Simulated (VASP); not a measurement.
# LiBi (P4/mmm) in VASP: single point with PBE

Aim: the single point of LiBi with PBE.

All numbers are computed with VASP 6.6.1; they aren't measurements. Logs are shortened: lines on timing, memory, paths and dates and some standing lists are left out, and cuts for length are marked.

## 1. The crystal as given

The structure is tetragonal, space group P4/mmm (No. 123). The conventional cell has a = 3.321 Å, b = 3.321 Å, c = 4.320 Å, α = 90.00°, β = 90.00°, γ = 90.00°. Li (site symmetry 4/mmm) is surrounded by 8 Bi at 3.19 Å and 4 Li at 3.32 Å. Bi (site symmetry 4/mmm) is surrounded by 8 Li at 3.19 Å and 4 Bi at 3.32 Å.

The cell comes from a database or a generator and needn't be the stable form of this composition.

## 2. Single point, PBE

INCAR

```
  PREC = Accurate
  ENCUT = 520
  EDIFF = 1E-6
  ISMEAR = 0
  SIGMA = 0.15
  LREAL = F
  LASPH = T
  NELM = 100
  ALGO = Fast
  ISIF = 2
  LWAVE = F
  LCHARG = F
  GGA = PE
  NBANDS = 16
```

KPOINTS

```
Automatic mesh
0
Gamma
  14 14 12
```

POSCAR

```
LiBi
1.0
    3.3205900300      0.0000000000      0.0000000000
    0.0000000000      3.3205900300      0.0000000000
    0.0000000000      0.0000000000      4.3197881600
Li Bi
1 1
Direct
    0.5000000000      0.5000000000      0.5000000000
    0.0000000000      0.0000000000      0.0000000000
```

Potentials or basis: VASP PAW PBE potentials, release 64 (Li_sv, Bi_d).

Command:

```bash
cat potpaw_PBE.64/Li_sv/POTCAR potpaw_PBE.64/Bi_d/POTCAR > POTCAR
mpirun -np 1 vasp_std > vasp.out
```

OUTCAR:

```text
PREC = Accurate
   ENCUT = 520
   EDIFF = 1E-6
   ISMEAR = 0
   LREAL = F
   LASPH = T
   NELM = 100
   ISIF = 2
   GGA = PE

 ion  position               nearest neighbor table
   1  0.500  0.500  0.500-   2 3.19   2 3.19   2 3.19   2 3.19   2 3.19   2 3.19   2 3.19   2 3.19

   2  0.000  0.000  0.000-   1 3.19   1 3.19   1 3.19   1 3.19   1 3.19   1 3.19   1 3.19   1 3.19

  LATTYP: Found a simple tetragonal cell.
 ALAT       =     3.3205900300
 C/A-ratio  =     1.3009098145

  Lattice vectors:

 A1 = (   3.3205900300,   0.0000000000,   0.0000000000)
 A2 = (   0.0000000000,   3.3205900300,   0.0000000000)
 A3 = (   0.0000000000,   0.0000000000,   4.3197881600)

Analysis of symmetry for initial positions (statically):
=====================================================================
 Subroutine PRICEL returns:
 Original cell was already a primitive cell.

 Routine SETGRP: Setting up the symmetry group for a
 simple tetragonal supercell.

 Subroutine GETGRP returns: Found 16 space group operations
 (whereof 16 operations were pure point group operations)
 out of a pool of 16 trial point group operations.

The static configuration has the point symmetry D_4h.

Analysis of symmetry for dynamics (positions and initial velocities):
=====================================================================
 Subroutine PRICEL returns:
 Original cell was already a primitive cell.

 Routine SETGRP: Setting up the symmetry group for a
 simple tetragonal supercell.

 Subroutine GETGRP returns: Found 16 space group operations
 (whereof 16 operations were pure point group operations)
 out of a pool of 16 trial point group operations.

The dynamic configuration has the point symmetry D_4h.

 Subroutine INISYM returns: Found 16 space group operations
 (whereof 16 operations are pure point group operations),
 and found     1 'primitive' translations

----------------------------------------------------------------------------------------

                                     Primitive cell

  volume of cell :      47.6314

  direct lattice vectors                    reciprocal lattice vectors
     3.320590030  0.000000000  0.000000000     0.301151299  0.000000000  0.000000000
     0.000000000  3.320590030  0.000000000     0.000000000  0.301151299  0.000000000
     0.000000000  0.000000000  4.319788160     0.000000000  0.000000000  0.231492833

  length of vectors
     3.320590030  3.320590030  4.319788160     0.301151299  0.301151299  0.231492833

  position of ions in fractional coordinates (direct lattice)
     0.500000000  0.500000000  0.500000000
     0.000000000  0.000000000  0.000000000

  ion indices of the primitive-cell ions
   primitive index   ion index
                 1           1
                 2           2

----------------------------------------------------------------------------------------

 KPOINTS: Automatic mesh

Automatic generation of k-mesh.
 Grid dimensions read from file:
 generate k-points for:   14   14   12

 Generating k-lattice:

  Cartesian coordinates                     Fractional coordinates (reciprocal lattice)
     0.021510807  0.000000000  0.000000000     0.071428571  0.000000000  0.000000000
     0.000000000  0.021510807  0.000000000     0.000000000  0.071428571  0.000000000
     0.000000000  0.000000000  0.019291069     0.000000000  0.000000000  0.083333333

  Length of vectors
     0.021510807  0.021510807  0.019291069

  Shift w.r.t. Gamma in fractional coordinates (k-lattice)
     0.000000000  0.000000000  0.000000000

 Subroutine IBZKPT returns following result:
 ===========================================

 Found    252 irreducible k-points:

 Following reciprocal coordinates:
            Coordinates               Weight
  0.000000  0.000000  0.000000      1.000000
  0.071429  0.000000  0.000000      4.000000
  0.142857  0.000000  0.000000      4.000000
  0.214286  0.000000  0.000000      4.000000
  0.285714  0.000000  0.000000      4.000000
  0.357143  0.000000  0.000000      4.000000
[... 16 lines left out ...]
  0.285714  0.214286  0.000000      8.000000
  0.357143  0.214286  0.000000      8.000000
 [... further k-points ...]
   k-points           NKPTS =    252   k-points in BZ     NKDIM =    252   number of bands    NBANDS=     16
   number of dos      NEDOS =    301   number of ions     NIONS =      2
   total plane-waves  NPLWV =  25088
   dimension x,y,z NGX =    28 NGY =   28 NGZ =   32
   dimension x,y,z NGXF=    56 NGYF=   56 NGZF=   64
   ions per type =               1   1
   NGX,Y,Z   is equivalent  to a cutoff of  14.02, 14.02, 12.32 a.u.
   NGXF,Y,Z  is equivalent  to a cutoff of  28.04, 28.04, 24.63 a.u.
 SYSTEM =  unknown system
   PREC   = accura    normal or accurate (medium, high low for compatibility)
   ISTART =      0    job   : 0-new  1-cont  2-samecut
   ICHARG =      2    charge: 1-file 2-atom 10-const
   ISPIN  =      1    spin polarized calculation?
   LNONCOLLINEAR =      F non collinear calculations
   LSORBIT =      F    spin-orbit coupling
   LASPH  =      T    aspherical Exc in radial PAW
   ENCUT  =  520.0 eV  38.22 Ry    6.18 a.u.   6.17  6.17  8.03*2*pi/ulx,y,z
   NELM   =    100;   NELMIN=  2; NELMDL= -5     # of ELM steps
   EDIFF  = 0.1E-05   stopping-criterion for ELM
   LREAL  =      F    real-space projection
   EDIFFG = 0.1E-04   stopping-criterion for IOM
   NSW    =      0    number of steps for IOM
   IBRION =     -1    ionic relax: 0-MD 1-quasi-New 2-CG
   NFREE  =      0    steps in history (QN), initial steepest desc. (CG)
   ISIF   =      2    stress and relaxation
   ISYM   =      2    0-nonsym 1-usesym 2-fastsym
   POTIM  = 0.5000    time-step for ionic-motion
   TEBEG  =    0.0;   TEEND  =   0.0 temperature during run
   PSTRESS=    0.0 pullay stress
   NELECT =      18.0000    total number of electrons
   NUPDOWN=      -1.0000    fix difference up-down
   EMIN   =  10.00;   EMAX   =-10.00  energy-range for DOS
   EFERMI =   0.00;   METHOD = LEGACY
   ISMEAR =     0;   SIGMA  =   0.15  broadening in eV -4-tet -1-fermi 0-gaus
   EFERMI_NEDOS =   21; number of points for ismear=-14 and -15
   IALGO  =     68    algorithm
   IMIX   =      4    mixing-type and parameters
     AMIX     =   0.40;   BMIX     =  1.00
     AMIX_MAG =   1.60;   BMIX_MAG =  1.00
  volume/ion in A,a.u.               =      23.82       160.72
  Fermi-wavevector in a.u.,A,eV,Ry     =   1.183590  2.236661 19.060206  1.400886
  Thomas-Fermi vector in A             =   2.319821
   LORBIT       =      0    0 simple, 1 ext, 2 COOP (PROOUT), +10 PAW based schemes
   GGA     = PE    functional components
   LHFCALC =     F    Hartree Fock is set to
   AEXX    =    0.0000 exact exchange contribution
   IVDW    =     0    specifies the selected vdW correction
   LEPSILON=     F    determine dielectric tensor
   LRPA    =     F    only Hartree local field effects (RPA)
 non-spin polarized calculation
 RMM-DIIS sequential band-by-band and
 Gauss-broadening in eV      SIGMA  =   0.15
  energy-cutoff  :      520.00
  volume of cell :       47.63
 maximum number of plane-waves:      1312
 NGX is ok and might be reduce to    28
   NGX = 13   NGY = 13   NGZ = 17

 number of electron      18.0000002 magnetization

 Free energy of the ion-electron system (eV)
  ---------------------------------------------------
  ext. energy  EPLUGINS =         0.00000000
  ---------------------------------------------------
  free energy    TOTEN  =        -6.57104323 eV

  energy without entropy =       -6.56500779  energy(sigma->0) =       -6.56802551

 E-fermi :   5.5924     XC(G=0):  -9.2727

 val. band max:        5.5666521190   @ k =   0.5000   0.2857   0.4167
 cond. band min:       5.6061500700   @ k =   0.2143   0.2143   0.3333
 fundamental gap:      0.0394979510
 Fermi energy:         5.5923907511

 k-point     1 :       0.0000    0.0000    0.0000
  band No.  band energies     occupation
      1     -41.3454      2.00000
      2     -17.1875      2.00000
      3     -17.0016      2.00000
      4     -16.9286      2.00000
      5     -16.9100      2.00000
      6     -16.9100      2.00000
[... 8 lines left out ...]
     15      16.5620      0.00000
     16      16.5621      0.00000

 k-point     2 :       0.0714    0.0000    0.0000
  band No.  band energies     occupation
      1     -41.3453      2.00000
      2     -17.1791      2.00000
      3     -16.9978      2.00000
      4     -16.9321      2.00000
      5     -16.9141      2.00000
      6     -16.9097      2.00000
[... 8 lines left out ...]
     15      16.1437      0.00000
     16      16.5759      0.00000

 k-point     3 :       0.1429    0.0000    0.0000
  band No.  band energies     occupation
      1     -41.3450      2.00000
      2     -17.1572      2.00000
      3     -16.9856      2.00000
      4     -16.9419      2.00000
      5     -16.9255      2.00000
      6     -16.9088      2.00000
[... 8 lines left out ...]
     15      15.2594      0.00000
     16      16.5768      0.00000

 k-point     4 :       0.2143    0.0000    0.0000
  band No.  band energies     occupation
      1     -41.3446      2.00000
      2     -17.1303      2.00000
      3     -16.9631      2.00000
      4     -16.9559      2.00000
      5     -16.9418      2.00000
      6     -16.9074      2.00000
[... 8 lines left out ...]
     15      16.4304      0.00000
     16      17.3111      0.00000

 k-point     5 :       0.2857    0.0000    0.0000
  band No.  band energies     occupation
      1     -41.3440      2.00000
      2     -17.1074      2.00000
      3     -16.9714      2.00000
      4     -16.9599      2.00000
      5     -16.9311      2.00000
      6     -16.9059      2.00000
[... 8 lines left out ...]
     15      15.9858      0.00000
     16      17.9160      0.00000

 k-point     6 :       0.3571    0.0000    0.0000
  band No.  band energies     occupation
      1     -41.3436      2.00000
      2     -17.0922      2.00000
      3     -16.9854      2.00000
      4     -16.9761      2.00000
      5     -16.9045      2.00000
      6     -16.8968      2.00000
[... 8 lines left out ...]
     15      15.3265      0.00000
     16      16.8753      0.00000

 k-point     7 :       0.4286    0.0000    0.0000
  band No.  band energies     occupation
      1     -41.3433      2.00000
      2     -17.0841      2.00000
      3     -16.9950      2.00000
      4     -16.9873      2.00000
      5     -16.9036      2.00000
      6     -16.8708      2.00000
[... 8 lines left out ...]
     15      14.7275      0.00000
     16      15.9514      0.00000

 k-point     8 :       0.5000    0.0000    0.0000
  band No.  band energies     occupation
      1     -41.3431      2.00000
      2     -17.0815      2.00000
      3     -16.9985      2.00000
      4     -16.9913      2.00000
      5     -16.9032      2.00000
      6     -16.8611      2.00000
[... 8 lines left out ...]
     15      15.1562      0.00000
     16      15.1656      0.00000

 k-point     9 :       0.0714    0.0714    0.0000
  band No.  band energies     occupation
      1     -41.3452      2.00000
      2     -17.1704      2.00000
      3     -16.9943      2.00000
      4     -16.9356      2.00000
      5     -16.9140      2.00000
      6     -16.9136      2.00000
[... 8 lines left out ...]
     15      15.9189      0.00000
     16      16.4366      0.00000
[... 172 lines left out ...]
 k-point    19 :       0.3571    0.1429    0.0000
  band No.  band energies     occupation
      1     -41.3431      2.00000
      2     -17.0462      2.00000
      3     -17.0017      2.00000
      4     -16.9743      2.00000
      5     -16.9194      2.00000
      6     -16.8953      2.00000
[... 8 lines left out ...]
     15      16.4649      0.00000
     16      17.0394      0.00000

 k-point    20 :       0.4286    0.1429    0.0000
  band No.  band energies     occupation
      1     -41.3428      2.00000
      2     -17.0379      2.00000
      3     -17.0118      2.00000
      4     -16.9854      2.00000
      5     -16.9184      2.00000
      6     -16.8691      2.00000
[... 8 lines left out ...]
     15      16.9735      0.00000
     16      17.5371      0.00000

 k-point    21 :       0.5000    0.1429    0.0000
  band No.  band energies     occupation
      1     -41.3427      2.00000
      2     -17.0354      2.00000
      3     -17.0154      2.00000
      4     -16.9893      2.00000
      5     -16.9180      2.00000
      6     -16.8593      2.00000
[... 8 lines left out ...]
     15      17.3838      0.00000
     16      17.3923      0.00000

 k-point    22 :       0.2143    0.2143    0.0000
  band No.  band energies     occupation
      1     -41.3437      2.00000
      2     -17.0505      2.00000
      3     -16.9865      2.00000
      4     -16.9458      2.00000
      5     -16.9397      2.00000
      6     -16.9377      2.00000
[... 8 lines left out ...]
     15      15.4888      0.00000
     16      16.3826      0.00000

 k-point    23 :       0.2857    0.2143    0.0000
  band No.  band energies     occupation
      1     -41.3431      2.00000
      2     -17.0163      2.00000
      3     -17.0035      2.00000
      4     -16.9565      2.00000
      5     -16.9368      2.00000
      6     -16.9246      2.00000
[... 8 lines left out ...]
     15      15.4052      0.00000
     16      16.3773      0.00000

 k-point    24 :       0.3571    0.2143    0.0000
  band No.  band energies     occupation
      1     -41.3427      2.00000
      2     -17.0190      2.00000
      3     -16.9969      2.00000
      4     -16.9724      2.00000
      5     -16.9352      2.00000
      6     -16.8937      2.00000
[... 8 lines left out ...]
     15      15.7772      0.00000
     16      16.5290      0.00000

 [... further k-points ...]

------------------------ aborting loop because EDIFF is reached ----------------------------------------

  FORCE on cell =-STRESS in cart. coord.  units (eV):
  Direction    XX          YY          ZZ          XY          YZ          ZX
  --------------------------------------------------------------------------------------
  -------------------------------------------------------------------------------------
  Total        0.2963769      0.2963769     -0.0785192      0.0000000      0.0000000     -0.0000000
  in kB        9.9692393      9.9692393     -2.6411530      0.0000000      0.0000000     -0.0000000
  external PRESSURE =       5.7657752 kB  Pullay stress =       0.0000000 kB

 VOLUME and BASIS-vectors are now :
 -----------------------------------------------------------------------------
  energy-cutoff  :      520.00
  volume of cell :       47.63
      direct lattice vectors                 reciprocal lattice vectors
     3.320590030  0.000000000  0.000000000     0.301151299  0.000000000  0.000000000
     0.000000000  3.320590030  0.000000000     0.000000000  0.301151299  0.000000000
     0.000000000  0.000000000  4.319788160     0.000000000  0.000000000  0.231492833

 POSITION                                       TOTAL-FORCE (eV/Angst)
 -----------------------------------------------------------------------------------
      1.66030      1.66030      2.15989         0.000000      0.000000      0.000000
      0.00000      0.00000      0.00000         0.000000      0.000000      0.000000
 -----------------------------------------------------------------------------------
    total drift:                               -0.000000      0.000000     -0.000000

  FREE ENERGIE OF THE ION-ELECTRON SYSTEM (eV)
  ---------------------------------------------------
  free  energy   TOTEN  =        -6.5710432318 eV

  energy  without entropy=       -6.5650077878  energy(sigma->0) =       -6.56802551
```

It took 1.7 min on 1 thread of Intel Xeon Platinum 8559C (Emerald Rapids), shared host; peak memory 0.29 GiB.

What came out:

* Free energy: -6.5710 eV
* Band gap on the k mesh: none (metal or under the smearing width)

Levels at points of the mesh, in eV from the Fermi level:
| k point | band 5 | band 6 | band 7 | band 8 | band 9 | band 10 | band 11 | band 12 | band 13 | band 14 |
| --- | --- | --- | --- | --- | --- | --- | --- | --- | --- | --- |
| (0.00, 0.00, 0.00) | -22.50 | -22.50 | -12.37 | -1.85 | 1.56 | 2.76 | 2.76 | 6.64 | 7.10 | 10.41 |
| (0.50, 0.00, 0.00) | -22.50 | -22.45 | -10.62 | -4.76 | 0.48 | 2.84 | 4.11 | 4.95 | 5.71 | 8.88 |
| (0.50, 0.50, 0.00) | -22.46 | -22.41 | -8.81 | -3.12 | -3.12 | 2.29 | 2.45 | 5.62 | 5.62 | 6.15 |
| (0.00, 0.00, 0.50) | -22.51 | -22.51 | -12.06 | -4.59 | 3.53 | 3.53 | 5.71 | 7.88 | 7.88 | 8.48 |
| (0.50, 0.00, 0.50) | -22.50 | -22.44 | -10.25 | -4.42 | -2.93 | 1.44 | 5.43 | 8.77 | 9.17 | 9.58 |
| (0.50, 0.50, 0.50) | -22.44 | -22.41 | -8.50 | -2.39 | -2.39 | -0.31 | 2.17 | 2.17 | 2.21 | 5.77 |

Caveat: the cutoff is under 1.25 times the usual one of these potentials, so pressure, stress and relaxed cells hold a basis-set (Pulay) error; spin-orbit coupling is left out, which moves the levels of the heavy elements.
